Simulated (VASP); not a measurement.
# Ge in VASP: further runs

Runs on Ge. Level: LDA. Tasks: single point, molecular dynamics.

Everything below comes from runs of VASP 6.6.1. Logs are shortened: lines on timing, memory, paths and dates and some standing lists are left out, and cuts for length are marked.

**1. The cell of the first run**

The typed cell holds 8 atoms: a = 5.982 Å, b = 5.982 Å, c = 4.728 Å, α = 90.00°, β = 90.00°, γ = 120.33°.

**2. Single point, LDA**

INCAR

```
SYSTEM = Ge
  PREC = Accurate
  ENCUT = 410
  EDIFF = 1E-6
  ISMEAR = -1
  SIGMA = 0.05
  LREAL = .FALSE.
  LASPH = .TRUE.
  NELM = 120
  ALGO = Normal
  ISIF = 2
  LWAVE = .FALSE.
  LCHARG = .TRUE.
  GGA = CA
  LELF = .TRUE.
  LVHAR = .TRUE.
  NBANDS = 66
  GGA_COMPAT = .FALSE.
```

KPOINTS

```
Automatic mesh
0
G
  2 2 2
  0 0 0
```

POSCAR

```
Ge
1.0
    2.9761060000     -5.1893790000      0.0000000000
    2.9761060000      5.1893790000      0.0000000000
    0.0000000000      0.0000000000      4.7275960000
Ge
8
Direct
    0.3335732857      0.1669367768      0.7511011939
    0.1658421545      0.3315477235      0.2463370390
    0.3305185914      0.6665981108      0.7488378872
    0.1676393811      0.8347365424      0.2577447396
    0.8219792976      0.1562882775      0.7452859762
    0.6739602504      0.3348616800      0.2483048467
    0.8322145677      0.6715685637      0.7477813248
    0.6640634463      0.8328096489      0.2496397746
```

Potentials or basis: VASP PAW LDA potentials, release 64 (Ge_d).

Launch:

```sh
> cat potpaw_LDA.64/Ge_d/POTCAR > POTCAR
> mpirun -np 1 vasp_std > vasp.out
```

OUTCAR:

```text
SYSTEM = Ge
   PREC = Accurate
   ENCUT = 410
   EDIFF = 1E-6
   ISMEAR = -1
   LREAL = .FALSE.
   LASPH = .TRUE.
   NELM = 120
   ISIF = 2
   GGA = CA

 ion  position               nearest neighbor table
   1  0.334  0.167  0.751-   4 2.90   2 2.91
   2  0.166  0.332  0.246-   1 2.91   3 2.92
   3  0.331  0.667  0.749-   4 2.89   2 2.92   5 2.92
   4  0.168  0.835  0.258-   3 2.89   7 2.89   1 2.90
   5  0.822  0.156  0.745-   8 2.88   6 2.90   8 2.91   3 2.92
   6  0.674  0.335  0.248-   5 2.90
   7  0.832  0.672  0.748-   4 2.89   8 2.91
   8  0.664  0.833  0.250-   5 2.88   7 2.91   5 2.91

  LATTYP: Found a base centered orthorhombic cell.
 ALAT       =     5.9522120000
 B/A-ratio  =     1.7436808366
 C/A-ratio  =     0.7942586722

  Lattice vectors:

 A1 = (   2.9761060000,  -5.1893790000,   0.0000000000)
 A2 = (   2.9761060000,   5.1893790000,   0.0000000000)
 A3 = (   0.0000000000,   0.0000000000,   4.7275960000)

Analysis of symmetry for initial positions (statically):
=====================================================================
 Subroutine PRICEL returns:
 Original cell was already a primitive cell.

 Routine SETGRP: Setting up the symmetry group for a
 base centered orthorhombic supercell.

 Subroutine GETGRP returns: Found  1 space group operations
 (whereof  1 operations were pure point group operations)
 out of a pool of  8 trial point group operations.

The static configuration has the point symmetry C_1 .

Analysis of symmetry for dynamics (positions and initial velocities):
=====================================================================
 Subroutine PRICEL returns:
 Original cell was already a primitive cell.

 Routine SETGRP: Setting up the symmetry group for a
 base centered orthorhombic supercell.

 Subroutine GETGRP returns: Found  1 space group operations
 (whereof  1 operations were pure point group operations)
 out of a pool of  8 trial point group operations.

The dynamic configuration has the point symmetry C_1 .

 Subroutine INISYM returns: Found  1 space group operations
 (whereof  1 operations are pure point group operations),
 and found     1 'primitive' translations

----------------------------------------------------------------------------------------

                                     Primitive cell

  volume of cell :     146.0273

  direct lattice vectors                    reciprocal lattice vectors
     2.976106000 -5.189379000  0.000000000     0.168004769 -0.096350642  0.000000000
     2.976106000  5.189379000  0.000000000     0.168004769  0.096350642  0.000000000
     0.000000000  0.000000000  4.727596000     0.000000000  0.000000000  0.211523997

  length of vectors
     5.982212077  5.982212077  4.727596000     0.193672529  0.193672529  0.211523997

  position of ions in fractional coordinates (direct lattice)
     0.333573286  0.166936777  0.751101194
     0.165842154  0.331547724  0.246337039
     0.330518591  0.666598111  0.748837887
     0.167639381  0.834736542  0.257744740
     0.821979298  0.156288278  0.745285976
     0.673960250  0.334861680  0.248304847
     0.832214568  0.671568564  0.747781325
     0.664063446  0.832809649  0.249639775

  ion indices of the primitive-cell ions
   primitive index   ion index
                 1           1
                 2           2
                 3           3
                 4           4
                 5           5
                 6           6
                 7           7
                 8           8

----------------------------------------------------------------------------------------

 KPOINTS: Automatic mesh

Automatic generation of k-mesh.
 Grid dimensions read from file:
 generate k-points for:    2    2    2

 Generating k-lattice:

  Cartesian coordinates                     Fractional coordinates (reciprocal lattice)
     0.084002384 -0.048175321  0.000000000     0.500000000  0.000000000  0.000000000
     0.084002384  0.048175321  0.000000000     0.000000000  0.500000000  0.000000000
     0.000000000  0.000000000  0.105761998     0.000000000  0.000000000  0.500000000

  Length of vectors
     0.096836265  0.096836265  0.105761998

  Shift w.r.t. Gamma in fractional coordinates (k-lattice)
     0.000000000  0.000000000  0.000000000

 Subroutine IBZKPT returns following result:
 ===========================================

 Found      8 irreducible k-points:

 Following reciprocal coordinates:
            Coordinates               Weight
  0.000000  0.000000  0.000000      1.000000
  0.500000  0.000000  0.000000      1.000000
  0.000000  0.500000  0.000000      1.000000
  0.500000  0.500000  0.000000      1.000000
  0.000000  0.000000  0.500000      1.000000
  0.500000  0.000000  0.500000      1.000000
  0.000000  0.500000  0.500000      1.000000
  0.500000  0.500000  0.500000      1.000000
   k-points           NKPTS =      8   k-points in BZ     NKDIM =      8   number of bands    NBANDS=     66
   number of dos      NEDOS =    301   number of ions     NIONS =      8
   total plane-waves  NPLWV =  51200
   dimension x,y,z NGX =    40 NGY =   40 NGZ =   32
   dimension x,y,z NGXF=    80 NGYF=   80 NGZF=   64
   ions per type =               8
   NGX,Y,Z   is equivalent  to a cutoff of  11.12, 11.12, 11.25 a.u.
   NGXF,Y,Z  is equivalent  to a cutoff of  22.23, 22.23, 22.51 a.u.
 SYSTEM =  Ge
   PREC   = accura    normal or accurate (medium, high low for compatibility)
   ISTART =      0    job   : 0-new  1-cont  2-samecut
   ICHARG =      2    charge: 1-file 2-atom 10-const
   ISPIN  =      1    spin polarized calculation?
   LNONCOLLINEAR =      F non collinear calculations
   LSORBIT =      F    spin-orbit coupling
   LASPH  =      T    aspherical Exc in radial PAW
   ENCUT  =  410.0 eV  30.13 Ry    5.49 a.u.   9.88  9.88  7.81*2*pi/ulx,y,z
   NELM   =    120;   NELMIN=  2; NELMDL= -5     # of ELM steps
   EDIFF  = 0.1E-05   stopping-criterion for ELM
   LREAL  =      F    real-space projection
   EDIFFG = 0.1E-04   stopping-criterion for IOM
   NSW    =      0    number of steps for IOM
   IBRION =     -1    ionic relax: 0-MD 1-quasi-New 2-CG
   NFREE  =      0    steps in history (QN), initial steepest desc. (CG)
   ISIF   =      2    stress and relaxation
   ISYM   =      2    0-nonsym 1-usesym 2-fastsym
   POTIM  = 0.5000    time-step for ionic-motion
   TEBEG  =    0.0;   TEEND  =   0.0 temperature during run
   PSTRESS=    0.0 pullay stress
   NELECT =     112.0000    total number of electrons
   NUPDOWN=      -1.0000    fix difference up-down
   EMIN   =  10.00;   EMAX   =-10.00  energy-range for DOS
   EFERMI =   0.00;   METHOD = LEGACY
   ISMEAR =    -1;   SIGMA  =   0.05  broadening in eV -4-tet -1-fermi 0-gaus
   EFERMI_NEDOS =   21; number of points for ismear=-14 and -15
   IALGO  =     38    algorithm
   IMIX   =      4    mixing-type and parameters
     AMIX     =   0.40;   BMIX     =  1.00
     AMIX_MAG =   1.60;   BMIX_MAG =  1.00
  volume/ion in A,a.u.               =      18.25       123.18
  Fermi-wavevector in a.u.,A,eV,Ry     =   1.498544  2.831837 30.553701  2.245634
  Thomas-Fermi vector in A             =   2.610289
   LORBIT       =      0    0 simple, 1 ext, 2 COOP (PROOUT), +10 PAW based schemes
   GGA     = CA    functional components
   LHFCALC =     F    Hartree Fock is set to
   AEXX    =    0.0000 exact exchange contribution
   IVDW    =     0    specifies the selected vdW correction
   LEPSILON=     F    determine dielectric tensor
   LRPA    =     F    only Hartree local field effects (RPA)
 non-spin polarized calculation
  energy-cutoff  :      410.00
  volume of cell :      146.03
 maximum number of plane-waves:      2764
 NGX is ok and might be reduce to    40
   NGX = 19   NGY = 19   NGZ = 15

 number of electron     111.9999994 magnetization

 Free energy of the ion-electron system (eV)
  ---------------------------------------------------
  ext. energy  EPLUGINS =         0.00000000
  ---------------------------------------------------
  free energy    TOTEN  =       -39.47011903 eV

  energy without entropy =      -39.36430246  energy(sigma->0) =      -39.41721074

 E-fermi :   6.3427     XC(G=0): -11.7542

 val. band max:        6.3408958653   @ k =   0.5000   0.0000   0.0000
 cond. band min:       6.3486547723   @ k =   0.5000   0.5000   0.5000
 fundamental gap:      0.0077589070
 Fermi energy:         6.3427047324

 k-point     1 :       0.0000    0.0000    0.0000
  band No.  band energies     occupation
      1     -18.0842      2.00000
      2     -18.0810      2.00000
      3     -18.0795      2.00000
      4     -18.0564      2.00000
      5     -18.0554      2.00000
      6     -18.0436      2.00000
[... 58 lines left out ...]
     65      13.2197      0.00000
     66      13.2825      0.00000

 k-point     2 :       0.5000    0.0000    0.0000
  band No.  band energies     occupation
      1     -18.0623      2.00000
      2     -18.0608      2.00000
      3     -18.0584      2.00000
      4     -18.0468      2.00000
      5     -18.0403      2.00000
      6     -18.0384      2.00000
[... 58 lines left out ...]
     65      10.5202      0.00000
     66      10.5910      0.00000

 k-point     3 :       0.0000    0.5000    0.0000
  band No.  band energies     occupation
      1     -18.0629      2.00000
      2     -18.0611      2.00000
      3     -18.0587      2.00000
      4     -18.0483      2.00000
      5     -18.0390      2.00000
      6     -18.0335      2.00000
[... 334 lines left out ...]
     65      12.0060      0.00000
     66      12.1454      0.00000

 k-point     8 :       0.5000    0.5000    0.5000
  band No.  band energies     occupation
      1     -18.0581      2.00000
      2     -18.0546      2.00000
      3     -18.0491      2.00000
      4     -18.0483      2.00000
      5     -18.0452      2.00000
      6     -18.0418      2.00000
[... 58 lines left out ...]
     65      12.2169      0.00000
     66      12.2542      0.00000

------------------------ aborting loop because EDIFF is reached ----------------------------------------

  FORCE on cell =-STRESS in cart. coord.  units (eV):
  Direction    XX          YY          ZZ          XY          YZ          ZX
  --------------------------------------------------------------------------------------
  -------------------------------------------------------------------------------------
  Total       -5.2426720     -2.9972011     -6.6640818      0.0813815     -0.0750063     -0.1029274
  in kB      -57.5213579    -32.8845816    -73.1167303      0.8928990     -0.8229515     -1.1292952
  external PRESSURE =     -54.5075566 kB  Pullay stress =       0.0000000 kB

 VOLUME and BASIS-vectors are now :
 -----------------------------------------------------------------------------
  energy-cutoff  :      410.00
  volume of cell :      146.03
      direct lattice vectors                 reciprocal lattice vectors
     2.976106000 -5.189379000  0.000000000     0.168004769 -0.096350642  0.000000000
     2.976106000  5.189379000  0.000000000     0.168004769  0.096350642  0.000000000
     0.000000000  0.000000000  4.727596000     0.000000000  0.000000000  0.211523997

 POSITION                                       TOTAL-FORCE (eV/Angst)
 -----------------------------------------------------------------------------------
      1.48957     -0.86474      3.55090         0.139502      0.016722     -0.081763
      1.48029      0.85991      1.16458         0.032426      0.098380      0.101985
      2.96753      1.74404      3.54020         0.049921     -0.065403     -0.073616
      2.98318      3.46182      1.21851        -0.223851      0.022265      0.050172
      2.91143     -3.45452      3.52341        -0.319015     -0.009870     -0.095030
      3.00236     -1.75971      1.17389         0.312481     -0.164158      0.081572
      4.47542     -0.83365      3.53521         0.116156      0.097416     -0.053731
      4.45485      0.87569      1.18020        -0.107620      0.004647      0.070411
 -----------------------------------------------------------------------------------
    total drift:                                0.001463      0.002142      0.004034

  FREE ENERGIE OF THE ION-ELECTRON SYSTEM (eV)
  ---------------------------------------------------
  free  energy   TOTEN  =       -39.4701190285 eV

  energy  without entropy=      -39.3643024581  energy(sigma->0) =      -39.41721074
```

It took 47 s on 1 thread of Intel Xeon 6975P-C (Granite Rapids), shared host; peak memory 0.18 GiB.

Results:

- Free energy: -39.4701 eV
- Pressure: -5.5 GPa
- Largest force: 0.362 eV/Å
- Band gap on the k mesh: zero (bands 56 and 57 overlap by 2.77 eV)

Forces on the atoms (eV/Å):
```
Ge   0.140  0.017 -0.082
Ge   0.032  0.098  0.102
Ge   0.050 -0.065 -0.074
Ge  -0.224  0.022  0.050
Ge  -0.319 -0.010 -0.095
Ge   0.312 -0.164  0.082
Ge   0.116  0.097 -0.054
Ge  -0.108  0.005  0.070
```

Caveat: the k points lie up to 0.66 Å⁻¹ apart, too coarse for converged energies and pressures of a metal.

**3. Single point, LDA**

INCAR

```
SYSTEM = Ge
PREC = Accurate ; ENCUT = 410
EDIFF = 1E-6 ; ISMEAR = -1
SIGMA = 0.05 ; LREAL = .False.
LASPH = .True. ; NELM = 120
ALGO = Normal ; ISIF = 2
LWAVE = .False. ; LCHARG = .False.
NBANDS = 66 ; GGA_COMPAT = .False.
```

KPOINTS

```
regular mesh
0
Gamma
  2 2 2
  0 0 0
```

POSCAR

```
Ge
1.0
    2.9761060000     -5.1893790000      0.0000000000
    2.9761060000      5.1893790000      0.0000000000
    0.0000000000      0.0000000000      4.7275960000
Ge
8
Direct
    0.3329822814      0.1671763151      0.7526127444
    0.1648378904      0.3281526146      0.2433515893
    0.3288617430      0.6707955273      0.7467877966
    0.1658571244      0.8316194440      0.2649473432
    0.8120918407      0.1461838390      0.7387869014
    0.6768399320      0.3323798337      0.2481906237
    0.8309320454      0.6728903991      0.7471425223
    0.6604994027      0.8297986579      0.2465961558
```

Potentials or basis: VASP PAW LDA potentials, release 64 (Ge_d).

Launch:

```sh
> cat potpaw_LDA.64/Ge_d/POTCAR > POTCAR
> mpirun -np 1 vasp_std > vasp.out
```

Run time: 52 s. Hardware: 1 thread of Intel Xeon 6975P-C (Granite Rapids), shared host; peak memory 0.19 GiB.

It converged, with:

```yaml
Free_energy: -39.5098 eV
Pressure: -5.1 GPa
Largest_force: 0.549 eV/Å
Band_gap_on_the_k_mesh: zero (bands 56 and 57 overlap by 2.82 eV)
```

Forces on the atoms (eV/Å):
```
Ge   0.185  0.070 -0.129
Ge   0.096  0.078  0.151
Ge   0.225  0.053 -0.114
Ge  -0.474  0.031  0.052
Ge  -0.470 -0.056 -0.119
Ge   0.511 -0.163  0.117
Ge   0.094  0.010 -0.098
Ge  -0.167 -0.022  0.141
```

Stress tensor (GPa, compression positive):
```
-4.90  0.17 -0.34
 0.17 -2.77 -0.28
-0.34 -0.28 -7.77
```

Levels at points of the mesh, in eV from the Fermi level:
```
           k point  band 54  band 55  band 56  band 57  band 58  band 59
(0.00, 0.00, 0.00)    -0.84    -0.79    -0.63    -0.49    -0.34     1.65
(0.50, 0.00, 0.00)    -1.74    -1.03    -0.94    -0.05     0.15     2.42
(0.00, 0.50, 0.00)    -1.70    -1.11    -0.91    -0.06     0.14     2.39
(0.50, 0.50, 0.00)    -1.76    -1.04    -0.94    -0.11    -0.03     2.45
(0.00, 0.00, 0.50)    -4.37     2.18     2.33     4.33     4.41     4.45
(0.50, 0.00, 0.50)    -0.10    -0.03     0.04     1.18     1.26     1.28
(0.00, 0.50, 0.50)    -0.21    -0.02     0.06     1.10     1.19     1.30
(0.50, 0.50, 0.50)    -0.20    -0.10     0.04     1.05     1.11     1.15
```

Caveat: the k points lie up to 0.66 Å⁻¹ apart, too coarse for converged energies and pressures of a metal.

[end of part 1 of 2]
